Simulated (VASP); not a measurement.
## Quasiparticle energies of InP in VASP

Aim: the quasiparticle gap of InP, and what it costs to get it. The cell is of the zinc-blende type, one of the forms listed for this formula. The start is a cell from a database of measured crystal structures.

Main program and level: VASP 6.6.1; r2SCAN; plane waves and PAW (In_d_GW, P_GW), in the first sound run; inputs show where later runs differ.

Report form: the programs' logs are mostly left out.

The database entry behind the starting cell differs from later determinations by our own check (0.1 to 0.3 % short, probably kX units), so it need not match the best structure at ambient conditions.

### Step 1. The starting structure

Symmetry: F-43m, No. 216, cubic system. Conventional cell: a = 5.861 Å, b = 5.861 Å, c = 5.861 Å, α = 90.00°, β = 90.00°, γ = 90.00°. In has 4 P at 2.54 Å nearest. Nearest to P lie 4 In at 2.54 Å. Farther neighbours are not listed.

Structure file:

```xyz
2
Lattice="0.0000 2.9305 2.9305 2.9305 0.0000 2.9305 2.9305 2.9305 0.0000" Properties=species:S:1:pos:R:3 pbc="T T T"
In    0.0000    0.0000    0.0000
P     4.3957    4.3957    4.3957
```

### Step 2. Ground state

The orbitals come from a self-consistent r2SCAN run with a tight EDIFF and a narrow smearing. KPOINTS_OPT adds the bands along a path, which shows whether the mesh holds the band edges.

The input, INCAR:

```
SYSTEM = InP
PREC = Accurate
ENCUT = 390
EDIFF = 1E-08
NELM = 100
ISMEAR = 0
SIGMA = 0.01
LREAL = .FALSE.
ALGO = Normal
METAGGA = R2SCAN
LASPH = .TRUE.
NBANDS = 15
LORBIT = 11
LWAVE = .TRUE.
LCHARG = .FALSE.
KPAR = 8
```

The input, POSCAR:

```
InP
1.0
    0.0000000000      2.9305000000      2.9305000000
    2.9305000000      0.0000000000      2.9305000000
    2.9305000000      2.9305000000      0.0000000000
In P
1 1
Direct
    0.0000000000      0.0000000000      0.0000000000
    0.7500000000      0.7500000000      0.7500000000
```

The input, KPOINTS:

```
Automatic mesh
0
Gamma
4 4 4
0 0 0
```

The input, KPOINTS_OPT:

```
Line mode
12
Line-mode
Reciprocal
  0.00000000   0.00000000   0.00000000 GAMMA
  0.50000000   0.00000000   0.50000000 X

  0.50000000   0.00000000   0.50000000 X
  0.50000000   0.25000000   0.75000000 W

  0.50000000   0.25000000   0.75000000 W
  0.37500000   0.37500000   0.75000000 K

  0.37500000   0.37500000   0.75000000 K
  0.00000000   0.00000000   0.00000000 GAMMA

  0.00000000   0.00000000   0.00000000 GAMMA
  0.50000000   0.50000000   0.50000000 L

  0.50000000   0.50000000   0.50000000 L
  0.62500000   0.25000000   0.62500000 U

  0.62500000   0.25000000   0.62500000 U
  0.50000000   0.25000000   0.75000000 W

  0.50000000   0.25000000   0.75000000 W
  0.50000000   0.50000000   0.50000000 L

  0.50000000   0.50000000   0.50000000 L
  0.37500000   0.37500000   0.75000000 K

  0.62500000   0.25000000   0.62500000 U
  0.50000000   0.00000000   0.50000000 X
```

PAW data sets: In_d_GW and P_GW (PBE family, release 64).

Launch:

```console
> mpirun -np 8 vasp_std
```

Wall time 34 s (8 MPI ranks of Intel Xeon 6975P-C (Granite Rapids), shared host); peak memory 1.3 GiB.

The PAW data sets were made with PBE, which is usual practice but a small mismatch for other functionals.

This step gave:

```
free energy (TOTEN)               : -32.20 eV
Fermi energy                      : 3.816 eV
pressure                          : 1.104 GPa
least gap on mesh and path        : 1.143 eV
least direct gap on mesh and path : 1.143 eV
```

The highest empty bands on the path are converged less tightly, to about 0.1 eV. Electronic bands along the path, in eV, zero at the valence-band top; v1 is the highest filled band, c1 the lowest empty one:

| point | v3 | v2 | v1 | c1 | c2 | c3 | c4 |
| --- | --- | --- | --- | --- | --- | --- | --- |
| Γ | 0.00 | 0.00 | 0.00 | 1.14 | 4.41 | 4.41 | 4.41 |
| 0.45 of the way | -3.02 | -1.30 | -1.30 | 2.90 | 3.47 | 6.49 | 6.49 |
| X | -5.89 | -2.42 | -2.42 | 1.98 | 2.52 | 9.87 | 10.27 |
| 0.45 of the way | -5.83 | -2.71 | -2.70 | 2.78 | 3.26 | 8.42 | 8.44 |
| W | -5.73 | -3.07 | -3.01 | 4.56 | 4.77 | 6.01 | 6.56 |
| 0.45 of the way | -5.73 | -3.31 | -2.52 | 3.54 | 4.77 | 6.72 | 7.26 |
| K | -5.74 | -3.43 | -2.02 | 2.61 | 4.73 | 7.98 | 8.01 |
| 0.45 of the way | -4.17 | -2.32 | -0.71 | 3.30 | 5.27 | 5.50 | 5.51 |
| Γ | 0.00 | 0.00 | 0.00 | 1.14 | 4.41 | 4.41 | 4.41 |
| 0.45 of the way | -3.15 | -0.51 | -0.51 | 2.18 | 5.08 | 5.08 | 5.47 |
| L | -5.90 | -1.01 | -1.01 | 1.84 | 5.13 | 5.13 | 7.53 |
| 0.45 of the way | -5.75 | -2.39 | -1.37 | 2.95 | 4.77 | 5.98 | 7.52 |
| U | -5.74 | -3.43 | -2.02 | 2.61 | 4.73 | 7.98 | 8.01 |
| 0.45 of the way | -5.73 | -3.34 | -2.39 | 3.29 | 4.76 | 6.95 | 7.45 |
| W | -5.73 | -3.07 | -3.01 | 4.56 | 4.77 | 6.01 | 6.56 |
| 0.55 of the way | -5.71 | -2.60 | -1.58 | 3.36 | 4.49 | 6.20 | 7.62 |
| L | -5.90 | -1.01 | -1.01 | 1.84 | 5.13 | 5.13 | 7.53 |
| 0.45 of the way | -5.75 | -2.39 | -1.37 | 2.95 | 4.77 | 5.98 | 7.52 |
| K | -5.74 | -3.43 | -2.02 | 2.61 | 4.73 | 7.98 | 8.01 |
| jump to U | -5.74 | -3.43 | -2.02 | 2.61 | 4.73 | 7.98 | 8.01 |
| 0.55 of the way | -5.86 | -2.79 | -2.33 | 2.24 | 3.03 | 9.07 | 9.38 |
| X | -5.89 | -2.42 | -2.42 | 1.98 | 2.52 | 9.87 | 10.27 |

Of the projections kept (In, P), the largest for each band there; the rest of the weight can lie on other orbitals:

| point | v3 | v2 | v1 | c1 | c2 | c3 | c4 |
| --- | --- | --- | --- | --- | --- | --- | --- |
| Γ | P 0.75 | P 0.75 | P 0.75 | In 0.54 | In 0.78 | In 0.78 | In 0.78 |
| X | In 0.74 | P 0.63 | P 0.63 | In 0.64 | In 0.68 | P 0.72 | In 0.55 |
| W | In 0.75 | P 0.63 | P 0.58 | P 0.67 | In 0.51 | In 0.67 | In 0.63 |
| K | In 0.74 | P 0.60 | P 0.64 | In 0.66 | P 0.53 | In 0.52 | P 0.56 |
| Γ | P 0.75 | P 0.75 | P 0.75 | In 0.54 | In 0.78 | In 0.78 | In 0.78 |
| L | In 0.64 | P 0.68 | P 0.68 | In 0.65 | In 0.68 | In 0.68 | P 0.67 |

The cell has a gap of 1.14 eV on mesh and path. Spin-orbit coupling is left out, which can shift or reorder these edges.

### Step 3. Empty bands

ALGO = Exact makes the empty bands from the converged ground state in one step. LOPTICS writes the k-derivatives of the orbitals (WAVEDER), which give the long-wavelength limit of the screening.

The input, INCAR:

```
SYSTEM = InP
PREC = Accurate
ENCUT = 390
ISMEAR = 0
SIGMA = 0.01
LREAL = .FALSE.
METAGGA = R2SCAN
LASPH = .TRUE.
NBANDS = 88
ALGO = Exact
NELM = 1
LWAVE = .TRUE.
LCHARG = .FALSE.
LOPTICS = .TRUE.
NEDOS = 1000
CSHIFT = 0.1
```

POSCAR is that of step 2.

KPOINTS is that of step 2.

Launch:

```console
> mpirun -np 8 vasp_std
```

The job ended after 8 s (8 MPI ranks; peak memory 1.1 GiB; 48 s of CPU time).

The gap is read on the k-mesh alone, so it is an upper bound where the band edges lie off the mesh.

A gap read on the k-mesh alone can miss the band edges.

Numbers from this step:

| Quantity | Value |
| --- | --- |
| gap on the k-mesh | 1.143 eV |
| least direct gap on the k-mesh | 1.143 eV |

WAVECAR now holds 88 bands for 18 electrons. Its independent-particle dielectric tensor has xx, yy, zz = 20.6, 20.6, 20.6 on this mesh, which isn't tested for convergence in mesh or bands and lacks local fields.

### Step 4. G0W0, ENCUTGW 80, bands in the sums 88

This step: G0W0 on r2SCAN; plane waves and PAW (In_d_GW, P_GW) (VASP 6.6.1).

G0W0 keeps orbitals and screening fixed and shifts each of the lowest NBANDSGW levels once.

The input, INCAR:

```
SYSTEM = InP
PREC = Accurate
ENCUT = 390
ISMEAR = 0
SIGMA = 0.01
LREAL = .FALSE.
METAGGA = R2SCAN
LASPH = .TRUE.
NBANDS = 88
ALGO = EVGW0
NELMGW = 1
ENCUTGW = 80
NOMEGA = 64
PRECFOCK = Fast
NBANDSGW = 24
LWAVE = .FALSE.
LCHARG = .FALSE.
```

POSCAR is that of step 3.

KPOINTS is that of step 3.

Launch:

```console
> mpirun -np 8 vasp_std
```

Run time: 23 s. Hardware: 8 MPI ranks; peak memory 1.3 GiB; 2.4 min of CPU time.

This step gave:

```
quasiparticle gap on the mesh                 : 1.423 eV
smallest direct quasiparticle gap on the mesh : 1.423 eV
gap of the starting orbitals on the mesh      : 1.143 eV
```

GW takes the gap from 1.143 to 1.423 eV. Spin-orbit coupling is left out. The value holds for 88 bands, ENCUTGW = 80 eV and this mesh, and isn't shown to be converged in them.

### Step 5. Empty bands

This step: r2SCAN; plane waves and PAW (In_d_GW, P_GW) (VASP 6.6.1).

The empty bands are made again, for the run that follows.

The input, INCAR:

```
SYSTEM = InP
PREC = Accurate
ENCUT = 390
ISMEAR = 0
SIGMA = 0.01
LREAL = .FALSE.
METAGGA = R2SCAN
LASPH = .TRUE.
NBANDS = 120
ALGO = Exact
NELM = 1
LWAVE = .TRUE.
LCHARG = .FALSE.
LOPTICS = .TRUE.
NEDOS = 1000
CSHIFT = 0.1
```

POSCAR is that of step 4.

KPOINTS is that of step 4.

Launch:

```console
> mpirun -np 8 vasp_std
```

The job ended after 8.4 s (8 MPI ranks; peak memory 1.1 GiB; 50 s of CPU time).

WAVECAR now holds 120 bands for 18 electrons.

### Step 6. G0W0, ENCUTGW 100, bands in the sums 120

This step: G0W0 on r2SCAN; plane waves and PAW (In_d_GW, P_GW) (VASP 6.6.1).

ENCUTGW rises to 100 eV and the bands with it, to about the number of plane waves under that cutoff.

The input, INCAR:

```
SYSTEM = InP
PREC = Accurate
ENCUT = 390
ISMEAR = 0
SIGMA = 0.01
LREAL = .FALSE.
METAGGA = R2SCAN
LASPH = .TRUE.
NBANDS = 120
ALGO = EVGW0
NELMGW = 1
ENCUTGW = 100
NOMEGA = 64
PRECFOCK = Fast
NBANDSGW = 24
LWAVE = .FALSE.
LCHARG = .FALSE.
```

POSCAR is that of step 5.

KPOINTS is that of step 5.

Launch:

```console
> mpirun -np 8 vasp_std
```

Wall time 30 s (8 MPI ranks); peak memory 1.4 GiB; 3.1 min of CPU time.

The gap is now 1.429 eV, +6 meV against the GW run before. Spin-orbit coupling is left out.

### Step 7. Empty bands

This step: r2SCAN; plane waves and PAW (In_d_GW, P_GW) (VASP 6.6.1).

The input, INCAR:

```
SYSTEM = InP
PREC = Accurate
ENCUT = 390
ISMEAR = 0
SIGMA = 0.01
LREAL = .FALSE.
METAGGA = R2SCAN
LASPH = .TRUE.
NBANDS = 152
ALGO = Exact
NELM = 1
LWAVE = .TRUE.
LCHARG = .FALSE.
LOPTICS = .TRUE.
NEDOS = 1000
CSHIFT = 0.1
```

POSCAR is that of step 6.

KPOINTS is that of step 6.

Launch:

```console
> mpirun -np 8 vasp_std
```

Run time: 11 s. Hardware: 8 MPI ranks; peak memory 1.1 GiB; 60 s of CPU time.

WAVECAR now holds 152 bands for 18 electrons.

### Step 8. G0W0, ENCUTGW 120, bands in the sums 152

This step: G0W0 on r2SCAN; plane waves and PAW (In_d_GW, P_GW) (VASP 6.6.1).

ENCUTGW rises to 120 eV and the bands with it, to about the number of plane waves under that cutoff.

The input, INCAR:

```
SYSTEM = InP
PREC = Accurate
ENCUT = 390
ISMEAR = 0
SIGMA = 0.01
LREAL = .FALSE.
METAGGA = R2SCAN
LASPH = .TRUE.
NBANDS = 152
ALGO = EVGW0
NELMGW = 1
ENCUTGW = 120
NOMEGA = 64
PRECFOCK = Fast
NBANDSGW = 24
LWAVE = .FALSE.
LCHARG = .FALSE.
```

POSCAR is that of step 7.

KPOINTS is that of step 7.

Launch:

```console
> mpirun -np 8 vasp_std
```

The job ended after 37 s (8 MPI ranks; peak memory 1.6 GiB).

The gap is now 1.443 eV, +14 meV against the GW run before. Spin-orbit coupling is left out.

### Step 9. Empty bands

This step: r2SCAN; plane waves and PAW (In_d_GW, P_GW) (VASP 6.6.1).

The input, INCAR:

```
SYSTEM = InP
PREC = Accurate
ENCUT = 390
ISMEAR = 0
SIGMA = 0.01
LREAL = .FALSE.
METAGGA = R2SCAN
LASPH = .TRUE.
NBANDS = 200
ALGO = Exact
NELM = 1
LWAVE = .TRUE.
LCHARG = .FALSE.
LOPTICS = .TRUE.
NEDOS = 1000
CSHIFT = 0.1
```

POSCAR is that of step 8.

KPOINTS is that of step 8.

Launch:

```console
> mpirun -np 8 vasp_std
```

It took 11 s on 8 MPI ranks; peak memory 1.1 GiB.

WAVECAR now holds 200 bands for 18 electrons.

### Step 10. G0W0, ENCUTGW 145, bands in the sums 200

This step: G0W0 on r2SCAN; plane waves and PAW (In_d_GW, P_GW) (VASP 6.6.1).

ENCUTGW rises to 145 eV and the bands with it, to about the number of plane waves under that cutoff.

The input, INCAR:

```
SYSTEM = InP
PREC = Accurate
ENCUT = 390
ISMEAR = 0
SIGMA = 0.01
LREAL = .FALSE.
METAGGA = R2SCAN
LASPH = .TRUE.
NBANDS = 200
ALGO = EVGW0
NELMGW = 1
ENCUTGW = 145
NOMEGA = 64
PRECFOCK = Fast
NBANDSGW = 24
LWAVE = .FALSE.
LCHARG = .FALSE.
```

POSCAR is that of step 9.

KPOINTS is that of step 9.

Launch:

```console
> mpirun -np 8 vasp_std
```

Run time: 50 s. Hardware: 8 MPI ranks; peak memory 1.8 GiB; 5.2 min of CPU time.

The gap is now 1.452 eV, +9 meV against the GW run before. Spin-orbit coupling is left out.

### Step 11. Empty bands

This step: r2SCAN; plane waves and PAW (In_d_GW, P_GW) (VASP 6.6.1).

The input, INCAR:

```
SYSTEM = InP
PREC = Accurate
ENCUT = 390
ISMEAR = 0
SIGMA = 0.01
LREAL = .FALSE.
METAGGA = R2SCAN
LASPH = .TRUE.
NBANDS = 256
ALGO = Exact
NELM = 1
LWAVE = .TRUE.
LCHARG = .FALSE.
LOPTICS = .TRUE.
NEDOS = 1000
CSHIFT = 0.1
```

POSCAR is that of step 10.

KPOINTS is that of step 10.

Launch:

```console
> mpirun -np 8 vasp_std
```

The job ended after 9.8 s (8 MPI ranks; peak memory 1.1 GiB).

WAVECAR now holds 256 bands for 18 electrons.

### Step 12. G0W0, ENCUTGW 170, bands in the sums 256

This step: G0W0 on r2SCAN; plane waves and PAW (In_d_GW, P_GW) (VASP 6.6.1).

ENCUTGW rises to 170 eV and the bands with it, to about the number of plane waves under that cutoff.

The input, INCAR:

```
SYSTEM = InP
PREC = Accurate
ENCUT = 390
ISMEAR = 0
SIGMA = 0.01
LREAL = .FALSE.
METAGGA = R2SCAN
LASPH = .TRUE.
NBANDS = 256
ALGO = EVGW0
NELMGW = 1
ENCUTGW = 170
NOMEGA = 64
PRECFOCK = Fast
NBANDSGW = 24
LWAVE = .FALSE.
LCHARG = .FALSE.
```

POSCAR is that of step 11.

KPOINTS is that of step 11.

Launch:

```console
> mpirun -np 8 vasp_std
```

The job ended after 74 s (8 MPI ranks; peak memory 2.1 GiB).

The gap is now 1.457 eV, +5 meV against the GW run before. Spin-orbit coupling is left out.

### Step 13. Empty bands

This step: r2SCAN; plane waves and PAW (In_d_GW, P_GW) (VASP 6.6.1).

The input, INCAR:

```
SYSTEM = InP
PREC = Accurate
ENCUT = 390
ISMEAR = 0
SIGMA = 0.01
LREAL = .FALSE.
METAGGA = R2SCAN
LASPH = .TRUE.
NBANDS = 328
ALGO = Exact
NELM = 1
LWAVE = .TRUE.
LCHARG = .FALSE.
LOPTICS = .TRUE.
NEDOS = 1000
CSHIFT = 0.1
```

POSCAR is that of step 12.

KPOINTS is that of step 12.

Launch:

```console
> mpirun -np 8 vasp_std
```

The job ended after 11 s (8 MPI ranks; peak memory 1.2 GiB).

WAVECAR now holds 328 bands for 18 electrons.

### Step 14. G0W0, ENCUTGW 200, bands in the sums 328

This step: G0W0 on r2SCAN; plane waves and PAW (In_d_GW, P_GW) (VASP 6.6.1).

ENCUTGW rises to 200 eV and the bands with it, to about the number of plane waves under that cutoff.

The input, INCAR:

```
SYSTEM = InP
PREC = Accurate
ENCUT = 390
ISMEAR = 0
SIGMA = 0.01
LREAL = .FALSE.
METAGGA = R2SCAN
LASPH = .TRUE.
NBANDS = 328
ALGO = EVGW0
NELMGW = 1
ENCUTGW = 200
NOMEGA = 64
PRECFOCK = Fast
NBANDSGW = 24
LWAVE = .FALSE.
LCHARG = .FALSE.
```

POSCAR is that of step 13.

KPOINTS is that of step 13.

Launch:

```console
> mpirun -np 8 vasp_std
```

Elapsed: 96 s, on 8 MPI ranks; peak memory 2.6 GiB; 9.9 min of CPU time.

The gap is now 1.464 eV, +7 meV against the GW run before. Spin-orbit coupling is left out.

### Step 15. Empty bands

This step: r2SCAN; plane waves and PAW (In_d_GW, P_GW) (VASP 6.6.1).

The input, INCAR:

```
SYSTEM = InP
PREC = Accurate
ENCUT = 390
ISMEAR = 0
SIGMA = 0.01
LREAL = .FALSE.
METAGGA = R2SCAN
LASPH = .TRUE.
NBANDS = 400
ALGO = Exact
NELM = 1
LWAVE = .TRUE.
LCHARG = .FALSE.
LOPTICS = .TRUE.
NEDOS = 1000
CSHIFT = 0.1
```

POSCAR is that of step 14.

KPOINTS is that of step 14.

Launch:

```console
> mpirun -np 8 vasp_std
```

Run time: 13 s. Hardware: 8 MPI ranks; peak memory 1.1 GiB; 78 s of CPU time.

WAVECAR now holds 400 bands for 18 electrons.

### Step 16. G0W0, ENCUTGW 230, bands in the sums 400

This step: G0W0 on r2SCAN; plane waves and PAW (In_d_GW, P_GW) (VASP 6.6.1).

ENCUTGW rises to 230 eV and the bands with it, to about the number of plane waves under that cutoff.

The input, INCAR:

```
SYSTEM = InP
PREC = Accurate
ENCUT = 390
ISMEAR = 0
SIGMA = 0.01
LREAL = .FALSE.
METAGGA = R2SCAN
LASPH = .TRUE.
NBANDS = 400
ALGO = EVGW0
NELMGW = 1
ENCUTGW = 230
NOMEGA = 64
PRECFOCK = Fast
NBANDSGW = 24
LWAVE = .FALSE.
LCHARG = .FALSE.
```

POSCAR is that of step 15.

KPOINTS is that of step 15.

Launch:

```console
> mpirun -np 8 vasp_std
```

The job ended after 2.1 min (8 MPI ranks; peak memory 3.3 GiB).

The gap is now 1.464 eV, +0 meV against the GW run before. Spin-orbit coupling is left out.

### Step 17. Empty bands

This step: r2SCAN; plane waves and PAW (In_d_GW, P_GW) (VASP 6.6.1).

The input, INCAR:

```
SYSTEM = InP
PREC = Accurate
ENCUT = 390
ISMEAR = 0
SIGMA = 0.01
LREAL = .FALSE.
METAGGA = R2SCAN
LASPH = .TRUE.
NBANDS = 480
ALGO = Exact
NELM = 1
LWAVE = .TRUE.
LCHARG = .FALSE.
LOPTICS = .TRUE.
NEDOS = 1000
CSHIFT = 0.1
```

POSCAR is that of step 16.

KPOINTS is that of step 16.

Launch:

```console
> mpirun -np 8 vasp_std
```

Run time: 11 s. Hardware: 8 MPI ranks; peak memory 1.2 GiB; 83 s of CPU time.

WAVECAR now holds 480 bands for 18 electrons.

### Step 18. G0W0, ENCUTGW 260, bands in the sums 480

This step: G0W0 on r2SCAN; plane waves and PAW (In_d_GW, P_GW) (VASP 6.6.1).

ENCUTGW rises to 260 eV and the bands with it, to about the number of plane waves under that cutoff.

The input, INCAR:

```
SYSTEM = InP
PREC = Accurate
ENCUT = 390
ISMEAR = 0
SIGMA = 0.01
LREAL = .FALSE.
METAGGA = R2SCAN
LASPH = .TRUE.
NBANDS = 480
ALGO = EVGW0
NELMGW = 1
ENCUTGW = 260
NOMEGA = 64
PRECFOCK = Fast
NBANDSGW = 24
LWAVE = .FALSE.
LCHARG = .FALSE.
```

POSCAR is that of step 17.

KPOINTS is that of step 17.

Launch:

```console
> mpirun -np 8 vasp_std
```

Run time: 2.9 min. Hardware: 8 MPI ranks; peak memory 4.3 GiB.

The gap is now 1.465 eV, +1 meV against the GW run before. Spin-orbit coupling is left out.

### Step 19. Summary

This step: GW series: G0W0 on r2SCAN; plane waves and PAW (VASP 6.6.1).

Derived from the runs above.

This step gave:

```yaml
gap_extrapolated_to_a_complete_basis: 1.467 eV
direct_gap_extrapolated_to_a_complete_basis: 1.467 eV
```

G0W0 on a 4x4x4 mesh; cost is wall time times ranks on a shared host, with the step that makes the empty bands but not the self-consistent start. G0W0 series:

| response cutoff ENCUTGW (eV) | bands | quasiparticle gap (eV) | direct quasiparticle gap (eV) | cost (core minutes) |
| --- | --- | --- | --- | --- |
| 80 | 88 | 1.423 | 1.423 | 4.13 |
| 100 | 120 | 1.429 | 1.429 | 5.12 |
| 120 | 152 | 1.443 | 1.443 | 6.35 |
| 145 | 200 | 1.452 | 1.452 | 8.08 |
| 170 | 256 | 1.457 | 1.457 | 11.17 |
| 200 | 328 | 1.464 | 1.464 | 14.32 |
| 230 | 400 | 1.464 | 1.464 | 18.64 |
| 260 | 480 | 1.465 | 1.465 | 24.57 |

### Step 20. Results

```json
{
 "G0W0 on r2SCAN, 480 bands, ENCUTGW 260 eV, NOMEGA 64, mesh 4×4×4": "1.143 → 1.465 eV",
 "G0W0 on r2SCAN, 88 bands, ENCUTGW 80 eV, NOMEGA 64, mesh 4×4×4": "1.143 → 1.423 eV",
 "gap at a complete basis (linear in ENCUTGW^-3/2)": "1.47 eV"
}
```

In words: G0W0 gives a quasiparticle gap of 1.465 eV on the mesh, 0.32 eV over the r2SCAN gap on the same mesh. On mesh and path the starting valence top lies at Γ and the conduction bottom at Γ, so the starting gap is direct. Both points lie on the GW mesh. The steps of the series move the gap by +6, +14, +9, +5, +7, +0, +1 meV; the last costs 1.3 times the one before. The last step lies within a tolerance of 30 meV, picked for this account, and the last two together move the gap by +1 meV. Extrapolated from the last three points to a complete basis, the gap is 1.47 eV, +2 meV from the dearest run; the last three points aren't monotonic, so this extrapolates their scatter. The extrapolation removes the error of the response basis alone, at this mesh, ENCUT and data set. In In_d_GW the d shell is in the valence without all the semicore s and p states of the same shell; those stay frozen in the core, and how far that moves the GW gap wasn't tested here. Spin-orbit coupling is left out; with In in the cell it can split or shift band edges, by an amount that depends on which atoms form them and isn't tested here. Not tabulated here, as repeats of values shown or as unfit to read for their mesh, reference level or band range: eps2 curves (empty bands); eps1 curves and static values (empty bands); gaps (empty bands).

[Lines on the potential files, build, host, timing and source positions are cut from VASP's logs without a mark.]

[Logs are printed without paths, hosts, clocks, repeated set-up lines and the standing remarks that a program may print on its own settings, such as how far it seeks lower states.]

[Hosts, paths, dates, database ids (printed as entryN), source tags and the programs' standing remarks are cut or masked in the printed files.]

[Pressures printed for these runs are not shown converged in the cutoff: they can be off by several GPa and have the wrong sign.]

[In band tables of VASP the shares of atoms and orbitals are scaled to a sum of 1 inside the atoms' spheres.]
